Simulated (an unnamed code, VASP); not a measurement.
## H5C4SN2Cl (Cmcm): VASP beside the unnamed code

Wanted: the spread between two codes on one cell, functional and k mesh. Of the first pair: The structure shown is the start of the unnamed-code relaxation below; VASP solves that cell, so the two are compared at the walk's first step.

Method: plane waves, with VASP 6.6.1 beside it; LDA, in the unnamed code.

## (1) Starting point

The cell holds 104 atoms: 40 H, 32 C, 8 S, 16 N and 8 Cl. Cell: a = 7.485 Å, b = 12.599 Å, c = 11.922 Å, α = 90.0°, β = 90.0°, γ = 90.0°. It derives from H5C4SN2Cl (Cmcm), repeated 1×1×2. As first built, before any earlier steps moved the atoms or strained the cell (in the runner's words): H5C4SN2Cl, space group Cmcm, measured structure (Crystallography Open Database), 1 x 1 x 2 conventional cells; positions as measured; bonds to H set to neutron lengths (C-H 1.089, N-H 1.015, O-H 0.983, B-H 1.19 A) where the measured ones are shorter.

## (2) the unnamed code: relaxation, LDA

The unnamed code runs on its default PAW (the set named soft_2) files.

The two programs are compared at the cell with which this relaxation starts, whose forces are those of its first step.

input.yaml reads:

```yaml
crystal:
  lattice:
    - [7.48471, 0.0, 0.0]
    - [0.0, 12.59912, 0.0]
    - [0.0, 0.0, 11.9216]
  atoms:
    - { symbol: H, position: [0.7685, 0.25571, 0.375] }
    - { symbol: H, position: [0.2315, 0.74429, 0.125] }
    - { symbol: H, position: [0.2315, 0.25571, 0.375] }
    - { symbol: H, position: [0.7685, 0.74429, 0.125] }
    - { symbol: H, position: [0.2685, 0.75571, 0.375] }
    - { symbol: H, position: [0.7315, 0.24429, 0.125] }
    - { symbol: H, position: [0.7315, 0.75571, 0.375] }
    - { symbol: H, position: [0.2685, 0.24429, 0.125] }
    - { symbol: H, position: [0.5, 0.97535, 0.375] }
    - { symbol: H, position: [0.5, 0.02465, 0.125] }
    - { symbol: H, position: [0.0, 0.47535, 0.375] }
    - { symbol: H, position: [0.0, 0.52465, 0.125] }
    - { symbol: H, position: [0.77891, 0.07948, 0.375] }
    - { symbol: H, position: [0.22109, 0.92052, 0.125] }
    - { symbol: H, position: [0.22109, 0.07948, 0.375] }
    - { symbol: H, position: [0.77891, 0.92052, 0.125] }
    - { symbol: H, position: [0.27891, 0.57948, 0.375] }
    - { symbol: H, position: [0.72109, 0.42052, 0.125] }
    - { symbol: H, position: [0.72109, 0.57948, 0.375] }
    - { symbol: H, position: [0.27891, 0.42052, 0.125] }
    - { symbol: C, position: [0.5, 0.27368, 0.375] }
    - { symbol: C, position: [0.5, 0.72632, 0.125] }
    - { symbol: C, position: [0.0, 0.77368, 0.375] }
    - { symbol: C, position: [0.0, 0.22632, 0.125] }
    - { symbol: C, position: [0.5, 0.05959, 0.375] }
    - { symbol: C, position: [0.5, 0.94041, 0.125] }
    - { symbol: C, position: [0.0, 0.55959, 0.375] }
    - { symbol: C, position: [0.0, 0.44041, 0.125] }
    - { symbol: C, position: [0.65073, 0.11518, 0.375] }
    - { symbol: C, position: [0.34927, 0.88482, 0.125] }
    - { symbol: C, position: [0.34927, 0.11518, 0.375] }
    - { symbol: C, position: [0.65073, 0.88482, 0.125] }
    - { symbol: C, position: [0.15073, 0.61518, 0.375] }
    - { symbol: C, position: [0.84927, 0.38482, 0.125] }
    - { symbol: C, position: [0.84927, 0.61518, 0.375] }
    - { symbol: C, position: [0.15073, 0.38482, 0.125] }
    - { symbol: S, position: [0.5, 0.40053, 0.375] }
    - { symbol: S, position: [0.5, 0.59947, 0.125] }
    - { symbol: S, position: [0.0, 0.90053, 0.375] }
    - { symbol: S, position: [0.0, 0.09947, 0.125] }
    - { symbol: "N", position: [0.64753, 0.21669, 0.375] }
    - { symbol: "N", position: [0.35247, 0.78331, 0.125] }
    - { symbol: "N", position: [0.35247, 0.21669, 0.375] }
    - { symbol: "N", position: [0.64753, 0.78331, 0.125] }
    - { symbol: "N", position: [0.14753, 0.71669, 0.375] }
    - { symbol: "N", position: [0.85247, 0.28331, 0.125] }
    - { symbol: "N", position: [0.85247, 0.71669, 0.375] }
    - { symbol: "N", position: [0.14753, 0.28331, 0.125] }
    - { symbol: Cl, position: [0.5, 0.19527, 0.125] }
    - { symbol: Cl, position: [0.5, 0.80473, 0.375] }
    - { symbol: Cl, position: [0.0, 0.69527, 0.125] }
    - { symbol: Cl, position: [0.0, 0.30473, 0.375] }
    - { symbol: H, position: [0.7685, 0.25571, 0.875] }
    - { symbol: H, position: [0.2315, 0.74429, 0.625] }
    - { symbol: H, position: [0.2315, 0.25571, 0.875] }
    - { symbol: H, position: [0.7685, 0.74429, 0.625] }
    - { symbol: H, position: [0.2685, 0.75571, 0.875] }
    - { symbol: H, position: [0.7315, 0.24429, 0.625] }
    - { symbol: H, position: [0.7315, 0.75571, 0.875] }
    - { symbol: H, position: [0.2685, 0.24429, 0.625] }
    - { symbol: H, position: [0.5, 0.97535, 0.875] }
    - { symbol: H, position: [0.5, 0.02465, 0.625] }
    - { symbol: H, position: [0.0, 0.47535, 0.875] }
    - { symbol: H, position: [0.0, 0.52465, 0.625] }
    - { symbol: H, position: [0.77891, 0.07948, 0.875] }
    - { symbol: H, position: [0.22109, 0.92052, 0.625] }
    - { symbol: H, position: [0.22109, 0.07948, 0.875] }
    - { symbol: H, position: [0.77891, 0.92052, 0.625] }
    - { symbol: H, position: [0.27891, 0.57948, 0.875] }
    - { symbol: H, position: [0.72109, 0.42052, 0.625] }
    - { symbol: H, position: [0.72109, 0.57948, 0.875] }
    - { symbol: H, position: [0.27891, 0.42052, 0.625] }
    - { symbol: C, position: [0.5, 0.27368, 0.875] }
    - { symbol: C, position: [0.5, 0.72632, 0.625] }
    - { symbol: C, position: [0.0, 0.77368, 0.875] }
    - { symbol: C, position: [0.0, 0.22632, 0.625] }
    - { symbol: C, position: [0.5, 0.05959, 0.875] }
    - { symbol: C, position: [0.5, 0.94041, 0.625] }
    - { symbol: C, position: [0.0, 0.55959, 0.875] }
    - { symbol: C, position: [0.0, 0.44041, 0.625] }
    - { symbol: C, position: [0.65073, 0.11518, 0.875] }
    - { symbol: C, position: [0.34927, 0.88482, 0.625] }
    - { symbol: C, position: [0.34927, 0.11518, 0.875] }
    - { symbol: C, position: [0.65073, 0.88482, 0.625] }
    - { symbol: C, position: [0.15073, 0.61518, 0.875] }
    - { symbol: C, position: [0.84927, 0.38482, 0.625] }
    - { symbol: C, position: [0.84927, 0.61518, 0.875] }
    - { symbol: C, position: [0.15073, 0.38482, 0.625] }
    - { symbol: S, position: [0.5, 0.40053, 0.875] }
    - { symbol: S, position: [0.5, 0.59947, 0.625] }
    - { symbol: S, position: [0.0, 0.90053, 0.875] }
    - { symbol: S, position: [0.0, 0.09947, 0.625] }
    - { symbol: "N", position: [0.64753, 0.21669, 0.875] }
    - { symbol: "N", position: [0.35247, 0.78331, 0.625] }
    - { symbol: "N", position: [0.35247, 0.21669, 0.875] }
    - { symbol: "N", position: [0.64753, 0.78331, 0.625] }
    - { symbol: "N", position: [0.14753, 0.71669, 0.875] }
    - { symbol: "N", position: [0.85247, 0.28331, 0.625] }
    - { symbol: "N", position: [0.85247, 0.71669, 0.875] }
    - { symbol: "N", position: [0.14753, 0.28331, 0.625] }
    - { symbol: Cl, position: [0.5, 0.19527, 0.625] }
    - { symbol: Cl, position: [0.5, 0.80473, 0.875] }
    - { symbol: Cl, position: [0.0, 0.69527, 0.625] }
    - { symbol: Cl, position: [0.0, 0.30473, 0.875] }
kpoints:
  mp_grid: { grid: [1, 1, 1] }
hamiltonian:
  xc: lda
scf:
  occupations: { method: gaussian, width: 0.025 }
output:
  forces: true
  eigenvalues: true
  stress: true
relax:
  f_tol: 0.05
  max_steps: 70
```

The run is started by

```bash
$ dft run input.yaml --threads 4 --pin off --max-ram 8192MiB --backend cpu --events-out ev --progress --plain --runs-dir out
```

Numbers of over 12 decimals in the logs are rounded to 6 here.

The program printed:

```text
Warning: output.stress: scf.convergence.dr2_threshold = 1e-7 eV (the SCF's general default) is looser than the 1.04e-8 eV advised for a printed stress (1e-10 eV for each atom of the cell: 104). What an SCF threshold leaves in a stress goes as its square root, and in the free energy as the threshold itself, and one threshold admits the most on a small cell: [figures from the program's tests cut] Every solve of this ru [...]
Engine: dft, x86_64-unknown-linux-gnu
Pseudopotentials: kind: paw
Pseudopotential: H, paw, valence charge 1, recommended cutoff 420 eV (normal), H.paw
Pseudopotential: C, paw, valence charge 4, recommended cutoff 420 eV (normal), C.paw
Pseudopotential: S, paw, valence charge 6, recommended cutoff 420 eV (normal), S.paw
Pseudopotential: N, paw, valence charge 5, recommended cutoff 420 eV (normal), N.paw
Pseudopotential: Cl, paw, valence charge 7, recommended cutoff 420 eV (normal), Cl.paw
Functional definition: SPW92
  exchange = slater_x
  correlation = pw_c
Crystal: 104 atoms, lattice volume = 1124.216 Å³
Basis set: ecut = 420 eV, 21993 PW (Γ)
Bands: 280, of which v1, the nominal top of the filled ones, is band 176 counted from 1 (175 counted from 0)
Symmetry: 32 space group operations
Space group: Cmcm (ITA 63), of the structure as read, at distance tolerance 1.0e-4 Å
k-points: 1
Non-local potential: H, projectors of the file, l = 0: 2, l = 1: 1
Non-local potential: C, projectors of the file, l = 0: 2, l = 1: 2, l = 2: 1
Non-local potential: S, projectors of the file, l = 0: 2, l = 1: 2, l = 2: 2
Non-local potential: N, projectors of the file, l = 0: 2, l = 1: 2, l = 2: 1
Non-local potential: Cl, projectors of the file, l = 0: 2, l = 1: 2, l = 2: 2
PAW form: soft (Blöchl's): semilocal exchange-correlation on the pseudo side does not see the compensation charge
PAW frozen core: C, regenerated for the run's functional, and the local potential with it (the file was generated under x = pbe(κ = 0.804, μ = 0.219515), c = pbe(β = 0.066725))
PAW frozen core: S, regenerated for the run's functional, and the local potential with it (the file was generated under x = pbe(κ = 0.804, μ = 0.219515), c = pbe(β = 0.066725))
PAW frozen core: N, regenerated for the run's functional, and the local potential with it (the file was generated under x = pbe(κ = 0.804, μ = 0.219515), c = pbe(β = 0.066725))
PAW frozen core: Cl, regenerated for the run's functional, and the local potential with it (the file was generated under x = pbe(κ = 0.804, μ = 0.219515), c = pbe(β = 0.066725))
PAW one-centre angular grid: H, 110 points (default); XC on 64 Gauss nodes
PAW one-centre angular grid: C, 110 points (default); XC on 64 Gauss nodes
PAW one-centre angular grid: S, 110 points (default); XC on 64 Gauss nodes
PAW one-centre angular grid: N, 110 points (default); XC on 64 Gauss nodes
PAW one-centre angular grid: Cl, 110 points (default); XC on 64 Gauss nodes
Initial density: superposition of atomic densities (neutral atoms: chi_scale 0, normalization atom), corrected by the library's trained network
Initial wavefunctions: pseudopotential atomic-orbital guess
Functional: x = slater, c = lda
SCF iter   1: F=—  HF=-29696.956703 eV  |F-HF|=—  |Δ(HF+E_count)|=         —  Δρ=1.10e-2  dr2=1.49e0  ethr=1.77e-3  ⟨swp⟩=6.0  Hψ=1273  notcnv=0  defer=37
preconditioner: auto → Resta (q_TF=auto, 2.248 Å⁻¹)  ε∞=2.8  [insulator: Δε(μ)=2.285 eV  Ē_g=15.426 eV  σ=0.025 eV  W_gap=1.00  n_scr=212 (ndim 8)  ℏωp=20.8 eV  f_vac=0.068  D(μ)=0.00/eV (n_scr^D=0)  ε∞_Penn≈2.8]
SCF iter   2: F=—  HF=-29696.538123 eV  |F-HF|=—  |Δ(HF+E_count)|=   4.19e-1  Δρ=5.51e-3  dr2=2.39e-1  ethr=4.24e-4  ⟨swp⟩=2.0  Hψ=443  notcnv=0  defer=94
SCF iter   3: F=—  HF=-29696.471554 eV  |F-HF|=—  |Δ(HF+E_count)|=   6.66e-2  Δρ=1.98e-3  dr2=5.54e-2  ethr=6.79e-5  ⟨swp⟩=2.0  Hψ=362  notcnv=0  defer=95
SCF iter   4: F=—  HF=-29696.458052 eV  |F-HF|=—  |Δ(HF+E_count)|=   1.35e-2  Δρ=5.54e-4  dr2=3.59e-3  ethr=1.57e-5  ⟨swp⟩=2.0  Hψ=321  notcnv=0  defer=95
[...]
--- Relaxed structure (6 steps of the walk, 6 accepted, 0 SCFs on fresh bases) ---
  F+E_penalty+E_count = -29700.48906769 eV   max|allowed force component| = 3.902e-2 eV/Å
  atoms:
    - { symbol: H, position: [0.776876, 0.256390, 0.375000] }
    - { symbol: H, position: [0.223124, 0.743610, 0.125] }
    - { symbol: H, position: [0.223124, 0.256390, 0.375000] }
    - { symbol: H, position: [0.776876, 0.743610, 0.125] }
    - { symbol: H, position: [0.276876, 0.756390, 0.375000] }
    - { symbol: H, position: [0.723124, 0.243610, 0.125] }
    - { symbol: H, position: [0.723124, 0.756390, 0.375000] }
    - { symbol: H, position: [0.276876, 0.243610, 0.125] }
    - { symbol: H, position: [0.5, 0.967342, 0.375000] }
    - { symbol: H, position: [0.5, 0.032658, 0.125] }
    - { symbol: H, position: [0, 0.467342, 0.375000] }
    - { symbol: H, position: [0, 0.532658, 0.125] }
    - { symbol: H, position: [0.788511, 0.073941, 0.375000] }
    - { symbol: H, position: [0.211489, 0.926059, 0.125] }
    - { symbol: H, position: [0.211489, 0.073941, 0.375000] }
    - { symbol: H, position: [0.788511, 0.926059, 0.125] }
    - { symbol: H, position: [0.288511, 0.573941, 0.375000] }
    - { symbol: H, position: [0.711489, 0.426059, 0.125] }
    - { symbol: H, position: [0.711489, 0.573941, 0.375000] }
    - { symbol: H, position: [0.288511, 0.426059, 0.125] }
    - { symbol: C, position: [0.5, 0.274476, 0.375000] }
    - { symbol: C, position: [0.5, 0.725524, 0.125] }
    - { symbol: C, position: [0, 0.774476, 0.375000] }
    - { symbol: C, position: [0, 0.225524, 0.125] }
    - { symbol: C, position: [0.5, 0.054157, 0.375000] }
    - { symbol: C, position: [0.5, 0.945843, 0.125] }
    - { symbol: C, position: [0, 0.554157, 0.375000] }
    - { symbol: C, position: [0, 0.445843, 0.125] }
    - { symbol: C, position: [0.655968, 0.111156, 0.375000] }
    - { symbol: C, position: [0.344032, 0.888844, 0.125] }
    - { symbol: C, position: [0.344032, 0.111156, 0.375000] }
    - { symbol: C, position: [0.655968, 0.888844, 0.125] }
    - { symbol: C, position: [0.155968, 0.611156, 0.375000] }
    - { symbol: C, position: [0.844032, 0.388844, 0.125] }
    - { symbol: C, position: [0.844032, 0.611156, 0.375000] }
    - { symbol: C, position: [0.155968, 0.388844, 0.125] }
    - { symbol: S, position: [0.5, 0.406162, 0.375000] }
    - { symbol: S, position: [0.5, 0.593838, 0.125] }
    - { symbol: S, position: [0, 0.906162, 0.375000] }
    - { symbol: S, position: [0, 0.093838, 0.125] }
    - { symbol: N, position: [0.651853, 0.215962, 0.375000] }
    - { symbol: N, position: [0.348147, 0.784038, 0.125] }
    - { symbol: N, position: [0.348147, 0.215962, 0.375000] }
    - { symbol: N, position: [0.651853, 0.784038, 0.125] }
    - { symbol: N, position: [0.151853, 0.715962, 0.375000] }
    - { symbol: N, position: [0.848147, 0.284038, 0.125] }
    - { symbol: N, position: [0.848147, 0.715962, 0.375000] }
    - { symbol: N, position: [0.151853, 0.284038, 0.125] }
    - { symbol: Cl, position: [0.5, 0.193961, 0.125] }
    - { symbol: Cl, position: [0.5, 0.806039, 0.375000] }
    - { symbol: Cl, position: [0, 0.693961, 0.125] }
    - { symbol: Cl, position: [0, 0.306039, 0.375000] }
    - { symbol: H, position: [0.776876, 0.256390, 0.875000] }
    - { symbol: H, position: [0.223124, 0.743610, 0.625] }
    - { symbol: H, position: [0.223124, 0.256390, 0.875000] }
    - { symbol: H, position: [0.776876, 0.743610, 0.625] }
[...]
- { symbol: H, position: [0.788511, 0.073941, 0.875000] }
    - { symbol: H, position: [0.211489, 0.926059, 0.625] }
    - { symbol: H, position: [0.211489, 0.073941, 0.875000] }
    - { symbol: H, position: [0.788511, 0.926059, 0.625] }
    - { symbol: H, position: [0.288511, 0.573941, 0.875000] }
    - { symbol: H, position: [0.711489, 0.426059, 0.625] }
    - { symbol: H, position: [0.711489, 0.573941, 0.875000] }
    - { symbol: H, position: [0.288511, 0.426059, 0.625] }
    - { symbol: C, position: [0.5, 0.274476, 0.875000] }
    - { symbol: C, position: [0.5, 0.725524, 0.625] }
    - { symbol: C, position: [0, 0.774476, 0.875000] }
    - { symbol: C, position: [0, 0.225524, 0.625] }
    - { symbol: C, position: [0.5, 0.054157, 0.875000] }
    - { symbol: C, position: [0.5, 0.945843, 0.625] }
    - { symbol: C, position: [0, 0.554157, 0.875000] }
    - { symbol: C, position: [0, 0.445843, 0.625] }
    - { symbol: C, position: [0.655968, 0.111156, 0.875000] }
    - { symbol: C, position: [0.344032, 0.888844, 0.625] }
    - { symbol: C, position: [0.344032, 0.111156, 0.875000] }
    - { symbol: C, position: [0.655968, 0.888844, 0.625] }
    - { symbol: C, position: [0.155968, 0.611156, 0.875000] }
    - { symbol: C, position: [0.844032, 0.388844, 0.625] }
    - { symbol: C, position: [0.844032, 0.611156, 0.875000] }
    - { symbol: C, position: [0.155968, 0.388844, 0.625] }
    - { symbol: S, position: [0.5, 0.406162, 0.875000] }
    - { symbol: S, position: [0.5, 0.593838, 0.625] }
    - { symbol: S, position: [0, 0.906162, 0.875000] }
    - { symbol: S, position: [0, 0.093838, 0.625] }
    - { symbol: N, position: [0.651853, 0.215962, 0.875000] }
    - { symbol: N, position: [0.348147, 0.784038, 0.625] }
    - { symbol: N, position: [0.348147, 0.215962, 0.875000] }
    - { symbol: N, position: [0.651853, 0.784038, 0.625] }
    - { symbol: N, position: [0.151853, 0.715962, 0.875000] }
    - { symbol: N, position: [0.848147, 0.284038, 0.625] }
    - { symbol: N, position: [0.848147, 0.715962, 0.875000] }
    - { symbol: N, position: [0.151853, 0.284038, 0.625] }
    - { symbol: Cl, position: [0.5, 0.193961, 0.625] }
    - { symbol: Cl, position: [0.5, 0.806039, 0.875000] }
    - { symbol: Cl, position: [0, 0.693961, 0.625] }
    - { symbol: Cl, position: [0, 0.306039, 0.875000] }
```

Run time: 26 s. Hardware: 4 threads of Intel Xeon 6975P-C (Granite Rapids), shared host; peak memory 1.2 GiB.

The column dr2 measures how far the density is from self-consistency, as an energy; F and HF (Harris–Foulkes) agree once it is small.

## (3) VASP: single point, LDA, start cell, pair 1

The same cell, functional (in two slightly different forms), mesh and smearing now go to VASP, with its own data sets.

Lines of VASP's logs that name or quote its potential files are left out.

INCAR reads:

```
SYSTEM = H5C4SN2Cl
PREC = Accurate
ENCUT = 520
EDIFF = 1E-06
NELM = 120
ISMEAR = 0
SIGMA = 0.025
LREAL = Auto
ALGO = Normal
GGA = PW92
NBANDS = 248
LORBIT = 11
LWAVE = .FALSE.
LCHARG = .FALSE.
ISIF = 2
LASPH = .TRUE.
GGA_COMPAT = .FALSE.
EFERMI = MIDGAP
NCORE = 2
```

POSCAR reads:

```
H5C4SN2Cl
1.0
    7.4847100000      0.0000000000      0.0000000000
    0.0000000000     12.5991200000      0.0000000000
    0.0000000000      0.0000000000     11.9216000000
H C S N Cl
40 32 8 16 8
Direct
    0.7685007168      0.2557099226      0.3750000000
    0.2315052955      0.7442884900      0.1250000000
    0.2315052955      0.2557099226      0.3750000000
    0.7685007168      0.7442884900      0.1250000000
    0.2685007168      0.7557099226      0.3750000000
    0.7315052955      0.2442884900      0.1250000000
    0.7315052955      0.7557099226      0.3750000000
    0.2685007168      0.2442884900      0.1250000000
    0.5000030062      0.9753502626      0.3750000000
    0.5000030062      0.0246481501      0.1250000000
    0.0000030062      0.4753502625      0.3750000000
    0.0000030062      0.5246481500      0.1250000000
    0.7789119418      0.0794793605      0.3750000000
    0.2210940705      0.9205190521      0.1250000000
    0.2210940705      0.0794793605      0.3750000000
    0.7789119418      0.9205190521      0.1250000000
    0.2789119418      0.5794793605      0.3750000000
    0.7210940705      0.4205190521      0.1250000000
    0.7210940705      0.5794793605      0.3750000000
    0.2789119418      0.4205190521      0.1250000000
    0.7685007168      0.2557099226      0.8750000000
    0.2315052955      0.7442884900      0.6250000000
    0.2315052955      0.2557099226      0.8750000000
    0.7685007168      0.7442884900      0.6250000000
    0.2685007168      0.7557099226      0.8750000000
    0.7315052955      0.2442884900      0.6250000000
    0.7315052955      0.7557099226      0.8750000000
    0.2685007168      0.2442884900      0.6250000000
    0.5000030062      0.9753502626      0.8750000000
    0.5000030062      0.0246481501      0.6250000000
[... 68 atom lines left out ...]
    0.0000030062      0.6952691934      0.1250000000
    0.0000030062      0.3047292192      0.3750000000
    0.5000030062      0.1952691934      0.6250000000
    0.5000030062      0.8047292192      0.8750000000
    0.0000030062      0.6952691934      0.6250000000
    0.0000030062      0.3047292192      0.8750000000
```

KPOINTS reads:

```
Automatic mesh
0
Gamma
1 1 1
0 0 0
```

Potentials, in the order of the species: H, C, S, N and Cl (LDA family, release 64).

The run is started by

```bash
$ mpirun -np 8 vasp_gam
```

The program printed:

```text
[banner, memory and clock lines left out]
running    8 mpi-ranks, on    1 nodes
[...]
|                                                                             |
|               ----> ADVICE to this user running VASP <----                  |
|                                                                             |
|     You enforced a specific xc type in the INCAR file but a different       |
|     [... a line on the potential file left out ...]
|     I HOPE YOU KNOW WHAT YOU ARE DOING!                                     |
|                                                                             |

 LDA part: xc-table for (Slater(with rela. corr.)+PW92), standard interpolation
 POSCAR, INCAR and KPOINTS ok, starting setup
[...]
entering main loop
       N       E                     dE             d eps       ncg     rms          rms(c)
DAV:   1     0.321882460927E+04    0.32188E+04   -0.18611E+05   512   0.135E+03
DAV:   2    -0.276027561799E+03   -0.34949E+04   -0.33107E+04   736   0.313E+02
DAV:   3    -0.714896588261E+03   -0.43887E+03   -0.43002E+03   600   0.116E+02
DAV:   4    -0.727323426610E+03   -0.12427E+02   -0.12368E+02   608   0.209E+01
[...]
DAV:  13    -0.670958974678E+03   -0.53847E-04   -0.98561E-05   624   0.217E-02    0.423E-02
DAV:  14    -0.670958986518E+03   -0.11840E-04   -0.46202E-05   568   0.119E-02    0.102E-02
DAV:  15    -0.670958986412E+03    0.10611E-06   -0.38414E-06   472   0.453E-03
   1 F= -.67095899E+03 E0= -.67095899E+03  d E =0.000000E+00
```

Parts of OUTCAR (step 3):

```text
  FREE ENERGIE OF THE ION-ELECTRON SYSTEM (eV)
  ---------------------------------------------------
  free  energy   TOTEN  =      -670.9589864117 eV

  energy  without entropy=     -670.9589864117  energy(sigma->0) =     -670.95898641
```

The run ends at a pressure of 14.39 GPa, with forces up to 2.4 eV/Å.

(Continued in part 2 of 2.)

[Lines on the potential files, build, host, timing and source positions are cut from VASP's logs without a mark.]

[Logs are printed without paths, hosts, clocks, repeated set-up lines and the standing remarks that a program may print on its own settings, such as how far it seeks lower states.]

[Hosts, paths, dates, database ids (printed as entryN), source tags and the programs' standing remarks are cut or masked in the printed files.]

[VASP runs that did not converge can be left out without a line of their own.]
